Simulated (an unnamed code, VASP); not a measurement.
# NiSO in two plane-wave programs, part 2 of 2

Aim: how closely do two programs agree when they are given the same cell, functional and k mesh? Of the first pair: The structure shown is the start of the unnamed-code relaxation below; VASP solves that cell, so the two are compared at the walk's first step.

VASP 6.6.1 and the unnamed code.

So far: Starting point; the unnamed code: relaxation, PBE.

### 3. VASP: single point, PBE, start cell, pair 1

Level of this step: PBE, zero-moment start; plane waves and PAW (Ni, S, O) (VASP).

The same cell, functional, mesh and smearing now go to VASP, with its own data sets.

Lines of VASP's logs that name or quote its potential files are left out.

File INCAR:

```
SYSTEM = NiSO
PREC = Accurate
ENCUT = 520
EDIFF = 1E-06
NELM = 200
ISMEAR = -1
SIGMA = 0.05
LREAL = .FALSE.
ALGO = Normal
GGA = PE
NBANDS = 18
ISPIN = 2
MAGMOM = 0 0 -0
LASPH = .TRUE.
LMAXMIX = 4
LORBIT = 11
LWAVE = .FALSE.
LCHARG = .FALSE.
ISIF = 2
LDIPOL = .TRUE.
IDIPOL = 3
DIPOL = 0.5 0.5 0.318
LVHAR = .TRUE.
GGA_COMPAT = .FALSE.
NELMDL = -8
```

File POSCAR:

```
NiSO
1.0
    3.1887480000      0.0000000000      0.0000000000
    1.5943740000      2.7615370000      0.0000000000
    0.0000000000      0.0000000000     28.1258540000
Ni S O
1 1 1
Direct
    0.3333333937      0.3333332126      0.3182503898
    0.0000000604      0.9999998793      0.3567012401
    0.6666667270      0.6666665459      0.2797995040
```

File KPOINTS:

```
Automatic mesh
0
Gamma
8 8 1
0 0 0
```

The projector-augmented-wave data sets are Ni, S and O (PBE family, release 64).

Run with:

```console
mpirun -np 1 vasp_std
```

Numbers of over 12 decimals in the logs are rounded to 6 here.

Log:

```text
[banner, memory and clock lines left out]
running    1 mpi-ranks, on    1 nodes
 distrk:  each k-point on    1 cores,    1 groups
 distr:  one band on    1 cores,    1 groups

 POSCAR found type information on POSCAR NiS O
 POSCAR found :  3 types and       3 ions
 LDA part: xc-table for (Slater+PW92), standard interpolation
 POSCAR, INCAR and KPOINTS ok, starting setup
 FFT: planning ... GRIDC
 FFT: planning ... GRID_SOFT
 FFT: planning ... GRID
 WAVECAR not read
 entering main loop
       N       E                     dE             d eps       ncg     rms          rms(c)
DAV:   1     0.172109868474E+03    0.17211E+03   -0.76544E+03   720   0.902E+02
DAV:   2     0.748688345341E+01   -0.16462E+03   -0.15596E+03   998   0.218E+02
DAV:   3    -0.204092372193E+02   -0.27896E+02   -0.27365E+02   894   0.963E+01
DAV:   4    -0.211765939826E+02   -0.76736E+00   -0.76572E+00   956   0.208E+01
DAV:   5    -0.211941610245E+02   -0.17567E-01   -0.17562E-01  1026   0.292E+00
DAV:   6    -0.211946603433E+02   -0.49932E-03   -0.49930E-03   996   0.441E-01
DAV:   7    -0.211946859335E+02   -0.25590E-04   -0.25590E-04  1090   0.885E-02
DAV:   8    -0.211946862983E+02   -0.36481E-06   -0.36473E-06   894   0.945E-03    0.230E+01
DAV:   9    -0.334628946640E+02   -0.12268E+02   -0.80723E+01   908   0.188E+02    0.502E+01
DAV:  10    -0.206658730203E+02    0.12797E+02   -0.39648E+01   948   0.650E+01    0.231E+01
DAV:  11    -0.180801446410E+02    0.25857E+01   -0.71199E+01   956   0.854E+01    0.149E+01
DAV:  12    -0.157402413416E+02    0.23399E+01   -0.30882E+01   940   0.271E+01    0.842E+00
DAV:  13    -0.153848391305E+02    0.35540E+00   -0.39810E+00   948   0.372E+01    0.475E+00
DAV:  14    -0.151842572405E+02    0.20058E+00   -0.38458E+00   960   0.140E+01    0.213E+00
[...]
DAV:  24    -0.151615958541E+02   -0.66087E-04   -0.11544E-05   768   0.226E-02    0.681E-03
DAV:  25    -0.151616249315E+02   -0.29077E-04   -0.45451E-06   792   0.135E-02    0.504E-03
DAV:  26    -0.151616432613E+02   -0.18330E-04   -0.32685E-06   688   0.155E-02    0.451E-03
DAV:  27    -0.151616505785E+02   -0.73172E-05   -0.82678E-07   726   0.724E-03    0.275E-03
DAV:  28    -0.151616536449E+02   -0.30664E-05   -0.19008E-07   710   0.516E-03    0.106E-03
DAV:  29    -0.151616569948E+02   -0.33500E-05   -0.14287E-07   676   0.552E-03    0.105E-03
DAV:  30    -0.151616589351E+02   -0.19403E-05   -0.50029E-08   680   0.203E-03    0.869E-04
DAV:  31    -0.151616594412E+02   -0.50606E-06   -0.12752E-08   748   0.141E-03
   1 F= -.15161659E+02 E0= -.15161646E+02  d E =-.265222E-04  mag=    -0.0000
```

From OUTCAR (step 3):

```text
ion  position               nearest neighbor table
   1  0.333  0.333  0.318-   2 2.14   2 2.14   2 2.14   3 2.14   3 2.14   3 2.14
   2  0.000  1.000  0.357-   1 2.14   1 2.14   1 2.14
   3  0.667  0.667  0.280-   1 2.14   1 2.14   1 2.14

  LATTYP: Found a hexagonal cell.
 ALAT       =     3.1887481955
 C/A-ratio  =     8.8203433685

 Subroutine GETGRP returns: Found  6 space group operations
 (whereof  6 operations were pure point group operations)

The static configuration has the point symmetry C_3v.

 Found     10 irreducible k-points:

   k-points           NKPTS =     10   k-points in BZ     NKDIM =     10   number of bands    NBANDS=     18

   dimension x,y,z NGX =    24 NGY =   24 NGZ =  210
   dimension x,y,z NGXF=    48 NGYF=   48 NGZF=  420

   ENCUT  =  520.0 eV  38.22 Ry    6.18 a.u.   5.93  5.93 52.30*2*pi/ulx,y,z

   NELECT =      22.0000    total number of electrons

 k-points in reciprocal lattice and weights: Automatic mesh
   0.00000000  0.00000000  0.00000000       0.016
   0.12500000 -0.00000000  0.00000000       0.094
   0.25000000 -0.00000000  0.00000000       0.094
   0.37500000 -0.00000000  0.00000000       0.094
   0.50000000 -0.00000000  0.00000000       0.047
   0.25000000  0.12500000  0.00000000       0.094
   0.37500000  0.12500000  0.00000000       0.188
   0.50000000  0.12500000  0.00000000       0.188
   0.50000000  0.25000000  0.00000000       0.094
  -0.37500000  0.25000000  0.00000000       0.094

 dipolmoment           0.000000      0.000000     -0.127648 electrons x Angstroem

 average (electrostatic) potential at core
       1 -97.1549       2 -97.0665       3 -79.6730

 E-fermi :  -4.9444

 spin component 1
 k-point     1 :       0.0000    0.0000    0.0000
  band No.  band energies     occupation
    ...
      7      -7.3292      1.00000
      8      -6.1317      1.00000
      9      -5.7317      1.00000
     10      -5.5225      0.99999
     11      -5.5225      0.99999
     12      -2.9943      0.00000
     13      -2.9943      0.00000
     14      -0.0772      0.00000
     15       0.7836      0.00000
     16       1.5327      0.00000
    ...

 k-point     2 :       0.1250   -0.0000    0.0000
  band No.  band energies     occupation
    ...
      7      -7.4424      1.00000
      8      -6.3951      1.00000
      9      -5.6565      1.00000
     10      -5.5628      1.00000
     11      -5.5485      0.99999
     12      -3.6964      0.00000
     13      -3.1519      0.00000
     14       0.2450      0.00000
     15       1.1021      0.00000
     16       1.9009      0.00000
    ...

 k-point     3 :       0.2500   -0.0000    0.0000
  band No.  band energies     occupation
    ...
      7      -7.5999      1.00000
      8      -6.7274      1.00000
      9      -5.9477      1.00000
     10      -5.8400      1.00000
     11      -5.5010      0.99999
     12      -4.4460      0.00005
     13      -3.3696      0.00000
     14       1.0976      0.00000
     15       2.0162      0.00000
     16       2.7019      0.00000
    ...

 k-point     4 :       0.3750   -0.0000    0.0000
  band No.  band energies     occupation
    ...
      7      -7.4920      1.00000
      8      -6.8323      1.00000
      9      -6.6706      1.00000
     10      -6.4030      1.00000
     11      -5.9740      1.00000
     12      -4.1356      0.00000
     13      -3.4336      0.00000
     14       1.5758      0.00000
     15       2.4276      0.00000
     16       3.2350      0.00000
    ...

 k-point     5 :       0.5000   -0.0000    0.0000
  band No.  band energies     occupation
    ...
      7      -7.0983      1.00000
      8      -6.9881      1.00000
      9      -6.9676      1.00000
     10      -6.6357      1.00000
     11      -6.4165      1.00000
     12      -3.9236      0.00000
     13      -3.4342      0.00000
     14       1.3142      0.00000
     15       2.3043      0.00000
     16       4.4996      0.00000
    ...

 k-point     6 :       0.2500    0.1250    0.0000
  band No.  band energies     occupation
    ...
      7      -7.7044      1.00000
      8      -6.6891      1.00000
      9      -5.7924      1.00000
     10      -5.7714      1.00000
     11      -5.4070      0.99990
     12      -4.1815      0.00000
     13      -3.5928      0.00000
     14       0.8378      0.00000
     15       1.7204      0.00000
     16       2.5694      0.00000
    ...

  Total       -1.6600795     -1.6600798     -1.3364307      0.0000000      0.0000000      0.0000000
  in kB      -10.7389715    -10.7389732     -8.6453035      0.0000000      0.0000000      0.0000000
  external PRESSURE =     -10.0410827 kB  Pullay stress =       0.0000000 kB

  energy-cutoff  :      520.00
  volume of cell :      247.67
      direct lattice vectors                 reciprocal lattice vectors
     3.188748000  0.000000000  0.000000000     0.313602706 -0.181058592  0.000000000
     1.594374000  2.761537000  0.000000000     0.000000000  0.362117183  0.000000000
     0.000000000  0.000000000 28.125854000     0.000000000  0.000000000  0.035554476

 POSITION                                       TOTAL-FORCE (eV/Angst)
 -----------------------------------------------------------------------------------
      1.59437      0.92051      8.95106         0.000000     -0.000000     -2.803778
      1.59437      2.76154     10.03253         0.000000     -0.000000      0.795217
      3.18875      1.84102      7.86960        -0.000000      0.000000      2.008561
 -----------------------------------------------------------------------------------
    total drift:                                0.000000      0.000543     -0.000597

  FREE ENERGIE OF THE ION-ELECTRON SYSTEM (eV)
  ---------------------------------------------------
  free  energy   TOTEN  =       -15.1616594412 eV

  energy  without entropy=      -15.1616329190  energy(sigma->0) =      -15.16164618

 vacuum level on the upper side and lower side of the slab         0.534         3.155

 total charge
# of ion       s       p       d       tot
------------------------------------------
    1        0.471   0.622   8.235   9.328
    2        1.368   2.304   0.000   3.672
    3        1.599   3.169   0.000   4.768
--------------------------------------------------
tot          3.437   6.095   8.235  17.768

 magnetization (x)
# of ion       s       p       d       tot
------------------------------------------
    1       -0.000  -0.000   0.000   0.000
    2        0.000   0.000   0.000   0.000
    3       -0.000  -0.000   0.000  -0.000
--------------------------------------------------
tot         -0.000  -0.000   0.000   0.000

[... 6 further parts left out ...]
```

This run allows spin, but its moments start at zero, where symmetry between the spins tends to hold them, although Ni can carry a moment.

### 4. Differences

Known differences besides the potentials themselves: the unnamed code cuts the interaction across the vacuum, VASP repeats the sheet with a dipole correction (LDIPOL); the data sets hold 30 valence electrons in the unnamed code (on its default PAW (the set named soft_2) files) and 22 in VASP; the cutoff is 420 eV in the unnamed code and 520 eV in VASP. Total energies have different zeros and are not compared.

Forces (eV/Å; atoms numbered as in POSCAR):

```csv
atom,"unnamed code x, y, z","VASP x, y, z"
Ni1,"0.000, 0.000, -2.826","0.000, 0.000, -2.804"
S2,"0.000, 0.000, 0.798","0.000, 0.000, 0.795"
O3,"0.000, 0.000, 2.027","0.000, 0.000, 2.009"
```

The forces differ by 9.8 meV/Å r.m.s., which is 0.8 % of the r.m.s. force of 1.180 eV/Å (both taken over all components). Moments aren't recorded for both runs of this pair, so they may hold unlike magnetic states. Where the cell holds vacuum, a pressure given here is an average over it and none of the material.

### 5. The unnamed code: relaxation, PBE

This run makes the geometry at which the two programs are then compared.

The structure compared here is the end of the unnamed-code relaxation.

This is the run of step 2 again, met here at its other cell.

### 6. VASP: single point, PBE, relaxed cell, pair 2

The same cell, functional, mesh and smearing now go to VASP, with its own data sets.

INCAR is that of step 3.

File POSCAR:

```
NiSO
1.0
    3.0897857637     -0.0000000056      0.0000000000
    1.5448928867      2.6758329608      0.0000000000
    0.0000000000      0.0000000000     28.1258535732
Ni S O
1 1 1
Direct
    0.3333333333      0.3333333333      0.3142023123
    1.0000000000      1.0000000000      0.3581886168
    0.6666666666      0.6666666666      0.2823602181
```

KPOINTS is that of step 3.

Run with:

```console
mpirun -np 1 vasp_std
```

Log:

```text
[... set-up lines as in an earlier step ...]
 entering main loop
       N       E                     dE             d eps       ncg     rms          rms(c)
DAV:   1     0.175141516312E+03    0.17514E+03   -0.80446E+03   720   0.926E+02
DAV:   2     0.757675501966E+01   -0.16756E+03   -0.15720E+03   970   0.220E+02
DAV:   3    -0.203465372661E+02   -0.27923E+02   -0.27415E+02   906   0.997E+01
DAV:   4    -0.211355967479E+02   -0.78906E+00   -0.78671E+00   966   0.210E+01
[...]
DAV:  29    -0.154791097837E+02   -0.10254E-05   -0.58714E-08   740   0.299E-03    0.910E-04
DAV:  30    -0.154791109301E+02   -0.11464E-05   -0.35782E-08   664   0.159E-03    0.340E-04
DAV:  31    -0.154791116723E+02   -0.74218E-06   -0.36940E-08   676   0.100E-03
   1 F= -.15479112E+02 E0= -.15478503E+02  d E =-.121638E-02  mag=     0.0000
```

From OUTCAR (step 6):

```text
  Total        0.0438689      0.0438689     -0.0031128      0.0000000      0.0000000      0.0000000
  in kB        0.3022555      0.3022555     -0.0214471      0.0000000      0.0000000      0.0000000
  external PRESSURE =       0.1943546 kB  Pullay stress =       0.0000000 kB

 POSITION                                       TOTAL-FORCE (eV/Angst)
 -----------------------------------------------------------------------------------
      1.54489      0.89194      8.83721         0.000000     -0.000000     -0.004891
      0.00000      0.00000     10.07436        -0.000000     -0.000000      0.011902
      3.08979      1.78389      7.94162         0.000000      0.000000     -0.007011
 -----------------------------------------------------------------------------------
    total drift:                                0.000001      0.000000     -0.000879

  FREE ENERGIE OF THE ION-ELECTRON SYSTEM (eV)
  ---------------------------------------------------
  free  energy   TOTEN  =       -15.4791116723 eV

  energy  without entropy=      -15.4778952927  energy(sigma->0) =      -15.47850348

 magnetization (x)
# of ion       s       p       d       tot
------------------------------------------
    1        0.000   0.000  -0.000  -0.000
    2        0.000  -0.000   0.000  -0.000
    3       -0.000  -0.000   0.000  -0.000
--------------------------------------------------
tot         -0.000  -0.000  -0.000  -0.000

[... 1 part as in an earlier step ...]

[... 2 further parts left out ...]
[key lines of the parts left out:]
E-fermi :  -4.5958
```

### 7. Differences

What differs besides the data sets and the points named for the pairs above, as far as they apply: the data sets hold 30 valence electrons in the unnamed code (on its default PAW (the set named soft_2) files) and 22 in VASP. Total energies have different zeros and are not compared.

The largest component of a force difference here is 14 meV/Å. Where the cell holds vacuum, a pressure given here is an average over it and none of the material.

### 8. What came out

- r.m.s. force difference (single point, PBE, start cell, pair 1): 0.83 % of the r.m.s. force
- r.m.s. force difference (single point, PBE, relaxed cell, pair 2): 5.7 meV/Å

In words: The r.m.s. force difference is 5.7 meV/Å (single point, PBE, relaxed cell, pair 2), within the 12 meV/Å picked in this series as the mark of a large difference. The data sets hold unlike numbers of valence electrons (30 in the unnamed code and 22 in VASP), so part of the differences may come from the potentials. Such differences can come from data sets, numerical settings and the points named under the comparisons, not from the functional's error against experiment.

[Lines on the potential files, build, host, timing and source positions are cut from VASP's logs without a mark.]

[Logs are printed without paths, hosts, clocks, repeated set-up lines and the standing remarks that a program may print on its own settings, such as how far it seeks lower states.]

[Hosts, paths, dates, database ids (printed as entryN), source tags and the programs' standing remarks are cut or masked in the printed files.]

[VASP runs that did not converge can be left out without a line of their own.]
